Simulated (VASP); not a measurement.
# ScCu (Pm-3m) in VASP: notebook, part 2 of 2

VASP 6.6.1.

### 3 Relaxation of cell and atoms, PBEsol, target pressure 10 GPa, at which the enthalpy is minimised

The input, INCAR:

```
  ALGO = Normal
  EDIFF = 1E-6
  EDIFFG = -0.002
  ENCUT = 600
  GGA = PS
  IBRION = 2
  ISIF = 3
  ISMEAR = -1
  LASPH = T
  LCHARG = F
  LREAL = F
  LWAVE = F
  NELM = 100
  NSW = 100
  PREC = Accurate
  PSTRESS = 100.0
  SIGMA = 0.1
```

The input, KPOINTS:

```
k-points
0
Gamma
  14 14 14
```

The input, POSCAR:

```
ScCu
1.0
    3.2100095799      0.0000000000      0.0000000000
    0.0000000000      3.2100095799      0.0000000000
    0.0000000000      0.0000000000      3.2100095799
Sc Cu
1 1
Direct
    0.5000000000      0.5000000000      0.5000000000
    0.0000000000      0.0000000000      0.0000000000
```

Potentials or basis: VASP PAW PBE potentials, release 64 (Sc_sv, Cu).

The run is started by

```console
cat potpaw_PBE.64/Sc_sv/POTCAR potpaw_PBE.64/Cu/POTCAR > POTCAR
mpirun -np 1 vasp_std > vasp.out
```

Run time: 2.6 min. Hardware: 1 thread of Intel Xeon 6975P-C (Granite Rapids), shared host; peak memory 0.23 GiB.

It converged, with:

```
Free energy                                                : -11.3837 eV
Relaxed volume                                             : 15.25 Å³/atom
Relaxed cell                                               : a = 3.124 Å, b = 3.124 Å, c = 3.124 Å, α = 90.00°, β = 90.00°, γ = 90.00°
Space group after relaxing (to 0.1 Å)                      : Pm-3m (No. 221)
Energy change on relaxing (the run minimises the enthalpy) : +39.3 meV/atom
Ionic steps                                                : 9
Pressure after relaxing                                    : 10.0 GPa
Band gap on the k mesh                                     : zero (bands 11 and 12 overlap by 2.33 eV)
```

The path:
```csv
step,energy change (eV),largest force (eV/Å),pressure (GPa),volume (Å³)
1,0.0000,0.0000,0.40,33.08
2,0.2566,0.0000,20.03,28.56
3,0.0780,0.0000,9.91,30.50
4,0.0812,0.0000,10.18,30.45
5,0.0768,0.0000,9.72,30.52
6,0.0794,0.0000,10.06,30.48
7,0.0790,0.0000,10.05,30.49
8,0.0779,0.0000,9.86,30.50
9,0.0787,0.0000,9.99,30.49
```

Final structure:
```
CELL_PARAMETERS angstrom
3.12412 0.00000 0.00000
0.00000 3.12412 0.00000
0.00000 0.00000 3.12412
ATOMIC_POSITIONS crystal
Sc 0.50000 0.50000 0.50000
Cu 0.00000 0.00000 0.00000
```

Levels at points of the mesh, in eV from the Fermi level:
| k point | band 8 | band 9 | band 10 | band 11 | band 12 | band 13 | band 14 | band 15 |
| --- | --- | --- | --- | --- | --- | --- | --- | --- |
| (0.00, 0.00, 0.00) | -3.30 | -3.30 | -3.30 | 0.56 | 0.56 | 3.67 | 3.67 | 3.67 |
| (0.50, 0.00, 0.00) | -3.42 | -3.42 | -3.18 | -2.14 | 0.22 | 1.53 | 1.53 | 3.55 |
| (0.50, 0.50, 0.00) | -3.70 | -2.90 | -1.92 | 0.26 | 0.26 | 1.04 | 2.90 | 2.90 |
| (0.50, 0.50, 0.50) | -2.88 | -2.88 | -1.76 | -1.76 | -1.76 | 3.73 | 4.53 | 4.53 |

Caveat: the cell is relaxed towards a set pressure, so the run minimises the enthalpy, not the energy; the PAW data sets were made with another functional, which shifts forces and pressure a little.

### 4 Relaxation of cell and atoms, PBEsol, target pressure 15 GPa, at which the enthalpy is minimised

The input, INCAR:

```
SYSTEM = ScCu
ALGO     = Normal         ! electronic algorithm
EDIFF    = 1E-7           ! SCF threshold, eV
EDIFFG   = -0.002         ! ionic threshold
ENCUT    = 600            ! plane-wave cutoff, eV
GGA      = PS             ! functional
IBRION   = 2              ! ionic algorithm
ISIF     = 3              ! what is computed and relaxed
ISMEAR   = -1             ! smearing method
LASPH    = .TRUE.         ! aspherical terms in the spheres
LCHARG   = .FALSE.        ! write CHGCAR
LREAL    = .FALSE.        ! projectors in reciprocal space
LWAVE    = .FALSE.        ! write WAVECAR
NELM     = 60             ! most SCF steps
NSW      = 100            ! ionic steps
PREC     = Accurate       ! precision mode
PSTRESS  = 150.0        
SIGMA    = 0.1            ! smearing width, eV
```

The input, KPOINTS:

```
k-points
0
G
  14 14 14
  0 0 0
```

POSCAR is that of step 3.

The run is started by

```console
cat potpaw_PBE.64/Sc_sv/POTCAR potpaw_PBE.64/Cu/POTCAR > POTCAR
mpirun -np 1 vasp_std > vasp.out
```

Run time: 2.3 min. Hardware: 1 thread of Intel Xeon 6975P-C (Granite Rapids), shared host; peak memory 0.24 GiB.

The run converged. Its results:

- Free energy: -11.3034 eV
- Relaxed volume: 14.73 Å³/atom
- Relaxed cell: a = 3.088 Å, b = 3.088 Å, c = 3.088 Å, α = 90.00°, β = 90.00°, γ = 90.00°
- Space group after relaxing (to 0.1 Å): Pm-3m (No. 221)
- Energy change on relaxing (the run minimises the enthalpy): +79.5 meV/atom
- Ionic steps: 6
- Pressure after relaxing: 15.0 GPa
- Band gap on the k mesh: zero (bands 11 and 12 overlap by 2.44 eV)

Step by step:
```
step  energy change (eV)  largest force (eV/Å)  pressure (GPa)  volume (Å³)
   1              0.0000                0.0000            0.38        33.08
   2              0.6335                0.0000           36.11        26.37
   3              0.1533                0.0000           14.70        29.51
   4              0.1597                0.0000           15.09        29.45
   5              0.1567                0.0000           14.81        29.48
   6              0.1590                0.0000           15.00        29.45
```

Final structure:
```yaml
crystal:
  lattice:
    - [3.08822, 0.00000, 0.00000]
    - [0.00000, 3.08822, 0.00000]
    - [0.00000, 0.00000, 3.08822]
  atoms:
    - { symbol: Sc, position: [0.50000, 0.50000, 0.50000] }
    - { symbol: Cu, position: [0.00000, 0.00000, 0.00000] }
```

Levels at points of the mesh, in eV from the Fermi level:
| k point | band 8 | band 9 | band 10 | band 11 | band 12 | band 13 | band 14 | band 15 |
| --- | --- | --- | --- | --- | --- | --- | --- | --- |
| (0.00, 0.00, 0.00) | -3.41 | -3.41 | -3.41 | 0.56 | 0.56 | 3.81 | 3.81 | 3.81 |
| (0.50, 0.00, 0.00) | -3.52 | -3.52 | -3.28 | -2.16 | 0.19 | 1.56 | 1.56 | 3.67 |
| (0.50, 0.50, 0.00) | -3.83 | -2.98 | -1.96 | 0.30 | 0.30 | 1.08 | 3.00 | 3.00 |
| (0.50, 0.50, 0.50) | -2.96 | -2.96 | -1.87 | -1.87 | -1.87 | 3.91 | 4.70 | 4.70 |

Caveat: the cell is relaxed towards a set pressure, so the run minimises the enthalpy, not the energy; the PAW data sets were made with another functional, which shifts forces and pressure a little.

### 5 Overview

| cell | gap on the mesh (eV) | pressure (GPa) |
| --- | --- | --- |
| relaxed to 7 GPa | none | 7.0 |
| relaxed to 10 GPa | none | 10.0 |
| relaxed to 15 GPa | none | 15.0 |

Alike in all rows: task relaxation of cell and atoms; level PBEsol; potentials or basis VASP PAW PBE potentials, release 64 (Sc_sv, Cu); no spin polarisation; k mesh 14 × 14 × 14; cutoff (eV) 600; smearing fermi-dirac 0.1 eV.

Caveats: the cell is relaxed towards a set pressure, so the run minimises the enthalpy, not the energy; the PAW data sets were made with another functional, which shifts forces and pressure a little.

Absolute energies hang on the potentials; compare differences alone.
